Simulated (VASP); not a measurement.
# BaPbO3 (Imma) in VASP: single point with PBEsol

Aim: the single point of BaPbO3 with PBEsol.

Everything below comes from runs of VASP 6.6.1. Logs are shortened: lines on timing, memory, paths and dates and some standing lists are left out, and cuts for length are marked.

### 1 The cell of the first run

Symmetry: Imma, No. 74, orthorhombic system. The conventional cell has a = 5.816 Å, b = 8.221 Å, c = 5.963 Å, α = 90.00°, β = 90.00°, γ = 90.00°. Within 3.7 Å of Ba (site symmetry mm2) lie 12 O at 2.55 to 3.41 Å and 8 Pb at 3.56 to 3.64 Å. Within 2.8 Å of Pb (site symmetry 2/m) lie 6 O at 2.10 to 2.11 Å. Within 3.2 Å of O (site symmetry 2) lie 2 Pb at 2.11 Å and 4 Ba at 2.68 to 3.19 Å and 8 O at 2.91 to 3.06 Å. Within 2.8 Å of O (site symmetry mm2) lie 2 Pb at 2.10 Å and 1 Ba at 2.55 Å.

### 2 Single point, PBEsol (14.26 Å³/atom)

File INCAR:

```
SYSTEM = BaPbO3
PREC = Accurate
ENCUT = 520
EDIFF = 1E-6
ISMEAR = 0
SIGMA = 0.01
LREAL = .False.
LASPH = .True.
NELM = 60
ALGO = Normal
ISIF = 2
LWAVE = .False.
LCHARG = .False.
GGA = PS
NBANDS = 53
```

File KPOINTS:

```
Automatic mesh
0
Gamma
  8 8 8
  0 0 0
```

File POSCAR:

```
BaPbO3
1.0
   -2.9078554477      4.1103920256      2.9816625942
    2.9078554477     -4.1103920256      2.9816625942
    2.9078554477      4.1103920256     -2.9816625942
Ba Pb O
2 2 6
Direct
    0.2457340947      0.9957340947      0.2500000000
    0.7542659053      0.0042659053      0.7500000000
    0.5000000000      0.5000000000      0.0000000000
    0.0000000000      0.5000000000      0.5000000000
    0.2076221762      0.5000000000      0.2076221762
    0.7923778238      0.0000000000      0.2923778238
    0.7923778238      0.5000000000      0.7923778238
    0.2076221762      0.0000000000      0.7076221762
    0.6737513711      0.4237513711      0.2500000000
    0.3262486289      0.5762486289      0.7500000000
```

Potentials or basis: VASP PAW PBE potentials, release 64 (Ba_sv, Pb_d, O).

Started as:

```
> cat potpaw_PBE.64/Ba_sv/POTCAR potpaw_PBE.64/Pb_d/POTCAR potpaw_PBE.64/O/POTCAR > POTCAR
> mpirun -np 1 vasp_std > vasp.out
```

OUTCAR:

```text
SYSTEM = BaPbO3
   PREC = Accurate
   ENCUT = 520
   EDIFF = 1E-6
   ISMEAR = 0
   LREAL = .False.
   LASPH = .True.
   NELM = 60
   ISIF = 2
   GGA = PS

 ion  position               nearest neighbor table
   1  0.246  0.996  0.250-   9 2.55   8 2.68   7 2.68   6 2.68   5 2.68  10 2.95  10 2.95   6 3.19
                             5 3.19   8 3.19   7 3.19   4 3.56   3 3.56   4 3.56   3 3.56   4 3.60
   2  0.754  0.004  0.750-  10 2.55   6 2.68   5 2.68   8 2.68   7 2.68   9 2.95   9 2.95   7 3.19
                             6 3.19   8 3.19   5 3.19   4 3.56   3 3.56   4 3.56   3 3.56   3 3.60
   3  0.500  0.500  0.000-   9 2.10  10 2.10   7 2.11   5 2.11   6 2.11   8 2.11   1 3.56   2 3.56
                             2 3.56   1 3.56   1 3.60   2 3.60   1 3.64   2 3.64   4 4.11   4 4.11
   4  0.000  0.500  0.500-   9 2.10  10 2.10   8 2.11   5 2.11   7 2.11   6 2.11   1 3.56   2 3.56
                             1 3.56   2 3.56   1 3.60   2 3.60   2 3.64   1 3.64   3 4.11   3 4.11
   5  0.208  0.500  0.208-   3 2.11   4 2.11   2 2.68   1 2.68   2 3.19   1 3.19
   6  0.792  0.000  0.292-   4 2.11   3 2.11   2 2.68   1 2.68   2 3.19   1 3.19
   7  0.792  0.500  0.792-   3 2.11   4 2.11   1 2.68   2 2.68   2 3.19   1 3.19
   8  0.208  0.000  0.708-   3 2.11   4 2.11   1 2.68   2 2.68   2 3.19   1 3.19
   9  0.674  0.424  0.250-   4 2.10   3 2.10   1 2.55   2 2.95   2 2.95
  10  0.326  0.576  0.750-   4 2.10   3 2.10   2 2.55   1 2.95   1 2.95

  LATTYP: Found a body centered orthorhombic cell.
 ALAT       =     5.8157108954
 B/A-ratio  =     1.0253819861
 C/A-ratio  =     1.4135475781

  Lattice vectors:

 A1 = (   2.9078554477,  -4.1103920256,  -2.9816625942)
 A2 = (  -2.9078554477,  -4.1103920256,   2.9816625942)
 A3 = (  -2.9078554477,   4.1103920256,  -2.9816625942)

Analysis of symmetry for initial positions (statically):
=====================================================================
 Subroutine PRICEL returns:
 Original cell was already a primitive cell.

 Routine SETGRP: Setting up the symmetry group for a
 body centered orthorhombic supercell.

 Subroutine GETGRP returns: Found  8 space group operations
 (whereof  4 operations were pure point group operations)
 out of a pool of  8 trial point group operations.

The static configuration has the point symmetry C_2h.
 The point group associated with its full space group is D_2h.

Analysis of symmetry for dynamics (positions and initial velocities):
=====================================================================
 Subroutine PRICEL returns:
 Original cell was already a primitive cell.

 Routine SETGRP: Setting up the symmetry group for a
 body centered orthorhombic supercell.

[... 129 lines left out ...]
   POTIM  = 0.5000    time-step for ionic-motion
   TEBEG  =    0.0;   TEEND  =   0.0 temperature during run
   PSTRESS=    0.0 pullay stress
   NELECT =      84.0000    total number of electrons
   NUPDOWN=      -1.0000    fix difference up-down
   EMIN   =  10.00;   EMAX   =-10.00  energy-range for DOS
   EFERMI =   0.00;   METHOD = LEGACY
   ISMEAR =     0;   SIGMA  =   0.01  broadening in eV -4-tet -1-fermi 0-gaus
   EFERMI_NEDOS =   21; number of points for ismear=-14 and -15
   IALGO  =     38    algorithm
   IMIX   =      4    mixing-type and parameters
     AMIX     =   0.40;   BMIX     =  1.00
     AMIX_MAG =   1.60;   BMIX_MAG =  1.00
  volume/ion in A,a.u.               =      14.26        96.20
  Fermi-wavevector in a.u.,A,eV,Ry     =   1.372492  2.593633 25.629752  1.883734
  Thomas-Fermi vector in A             =   2.498094
   LORBIT       =      0    0 simple, 1 ext, 2 COOP (PROOUT), +10 PAW based schemes
   GGA     = PS    functional components
   LHFCALC =     F    Hartree Fock is set to
   AEXX    =    0.0000 exact exchange contribution
   IVDW    =     0    specifies the selected vdW correction
   LEPSILON=     F    determine dielectric tensor
   LRPA    =     F    only Hartree local field effects (RPA)
 non-spin polarized calculation
 Gauss-broadening in eV      SIGMA  =   0.01
  energy-cutoff  :      520.00
  volume of cell :      142.55
 maximum number of plane-waves:      3862
 NGX is ok and might be reduce to    48
   NGX = 21   NGY = 21   NGZ = 21

 number of electron      83.9999997 magnetization

 Free energy of the ion-electron system (eV)
  ---------------------------------------------------
  ext. energy  EPLUGINS =         0.00000000
  ---------------------------------------------------
  free energy    TOTEN  =       -60.36429679 eV

  energy without entropy =      -60.36429679  energy(sigma->0) =      -60.36429679

 E-fermi :   4.3900     XC(G=0): -11.3701

 val. band max:        4.2817933565   @ k =   0.0000   0.0000   0.0000
 cond. band min:       4.6454567610   @ k =   0.0000   0.0000   0.0000
 fundamental gap:      0.3636634045
 Fermi energy:         4.3900008708

 k-point     1 :       0.0000    0.0000    0.0000
  band No.  band energies     occupation
      1     -20.5176      2.00000
      2     -20.3035      2.00000
      3     -13.8564      2.00000
      4     -13.7656      2.00000
      5     -13.5166      2.00000
      6     -12.3909      2.00000
[... 1333 lines left out ...]
     52      12.6623      0.00000
     53      12.8583      0.00000

 [... further k-points ...]
[... 5 lines left out ...]
  --------------------------------------------------------------------------------------
  -------------------------------------------------------------------------------------
  Total       13.2348305     13.2251077     13.7047571      0.0000000      0.0000000      0.0000000
  in kB      148.7491253    148.6398484    154.0307322      0.0000000      0.0000000      0.0000000
  external PRESSURE =     150.4732353 kB  Pullay stress =       0.0000000 kB

 VOLUME and BASIS-vectors are now :
 -----------------------------------------------------------------------------
  energy-cutoff  :      520.00
  volume of cell :      142.55
      direct lattice vectors                 reciprocal lattice vectors
    -2.907855448  4.110392026  2.981662594     0.000000000  0.121642899  0.167691677
     2.907855448 -4.110392026  2.981662594     0.171948025  0.000000000  0.167691677
     2.907855448  4.110392026 -2.981662594     0.171948025  0.121642899  0.000000000

 POSITION                                       TOTAL-FORCE (eV/Angst)
 -----------------------------------------------------------------------------------
      2.90786     -2.05520      2.95622         0.000000      0.000000      0.009421
      0.00000      6.16559      0.02544         0.000000      0.000000     -0.009421
      0.00000      0.00000      2.98166         0.000000      0.000000      0.000000
      2.90786      0.00000      0.00000         0.000000      0.000000      0.000000
      1.45393     -0.34838      1.49083         0.000000      0.077276      0.000000
     -1.45393      4.45877      1.49083         0.000000     -0.077276      0.000000
      1.45393      4.45877      1.49083         0.000000     -0.077276      0.000000
      1.45393      3.76201     -1.49083         0.000000      0.077276      0.000000
     -0.00000      2.05520      2.52697        -0.000000      0.000000      0.115585
      2.90786      2.05520      0.45470        -0.000000      0.000000     -0.115585
 -----------------------------------------------------------------------------------
    total drift:                                0.000000      0.000000     -0.000000

  FREE ENERGIE OF THE ION-ELECTRON SYSTEM (eV)
  ---------------------------------------------------
  free  energy   TOTEN  =       -60.3642967885 eV

  energy  without entropy=      -60.3642967885  energy(sigma->0) =      -60.36429679
```

OSZICAR:

```text
N       E                     dE             d eps       ncg     rms          rms(c)
DAV:   1     0.108699918850E+04    0.10870E+04   -0.40772E+04 10070   0.178E+03
DAV:   2     0.985933592845E+02   -0.98841E+03   -0.92656E+03 11138   0.493E+02
DAV:   3    -0.580671332195E+02   -0.15666E+03   -0.15240E+03 11936   0.212E+02
DAV:   4    -0.687988734042E+02   -0.10732E+02   -0.10643E+02 15268   0.541E+01
DAV:   5    -0.690857675691E+02   -0.28689E+00   -0.28643E+00 14882   0.784E+00    0.183E+01
DAV:   6    -0.604712403229E+02    0.86145E+01   -0.38154E+01 14842   0.535E+01    0.901E+00
DAV:   7    -0.604765199762E+02   -0.52797E-02   -0.35331E+00 11485   0.872E+00    0.446E+00
DAV:   8    -0.603820494257E+02    0.94471E-01   -0.51829E-01 14948   0.444E+00    0.111E+00
DAV:   9    -0.603628177419E+02    0.19232E-01   -0.77125E-02 15797   0.278E+00    0.292E-01
DAV:  10    -0.603641583140E+02   -0.13406E-02   -0.11494E-02 12247   0.556E-01    0.937E-02
DAV:  11    -0.603642985490E+02   -0.14023E-03   -0.87790E-04 16669   0.149E-01    0.277E-02
DAV:  12    -0.603642991883E+02   -0.63927E-06   -0.52410E-05 15943   0.550E-02    0.179E-02
DAV:  13    -0.603642981364E+02    0.10518E-05   -0.77983E-06 11778   0.174E-02    0.733E-03
DAV:  14    -0.603642970291E+02    0.11074E-05   -0.21269E-06  9281   0.115E-02    0.226E-03
DAV:  15    -0.603642967885E+02    0.24063E-06   -0.60455E-07  7207   0.489E-03
   1 F= -.60364297E+02 E0= -.60364297E+02  d E =-.155309E-55
```

It took 14 min on 1 thread of Intel Xeon Platinum 8488C (Sapphire Rapids), shared host; peak memory 0.72 GiB.

What came out:

```yaml
Free_energy: -60.3643 eV
Pressure: 15.0 GPa
Largest_force: 0.116 eV/Å
Band_gap_on_the_k_mesh: 0.36 eV
```

Forces in eV/Å, atoms in the order of the input:
```
Ba   0.000  0.000  0.009
Ba   0.000  0.000 -0.009
Pb   0.000  0.000  0.000
Pb   0.000  0.000  0.000
O    0.000  0.077  0.000
O    0.000 -0.077  0.000
O    0.000 -0.077  0.000
O    0.000  0.077  0.000
O    0.000  0.000  0.116
O    0.000  0.000 -0.116
```

Stress tensor (GPa, compression positive):
```
14.87  0.00  0.00
 0.00 14.86  0.00
 0.00  0.00 15.40
```

Caveat: the cell stands under pressure; the PAW data sets were made with another functional, which shifts forces and pressure a little; spin-orbit coupling is left out, which moves the levels of the heavy elements. A k mesh can miss the band edges.
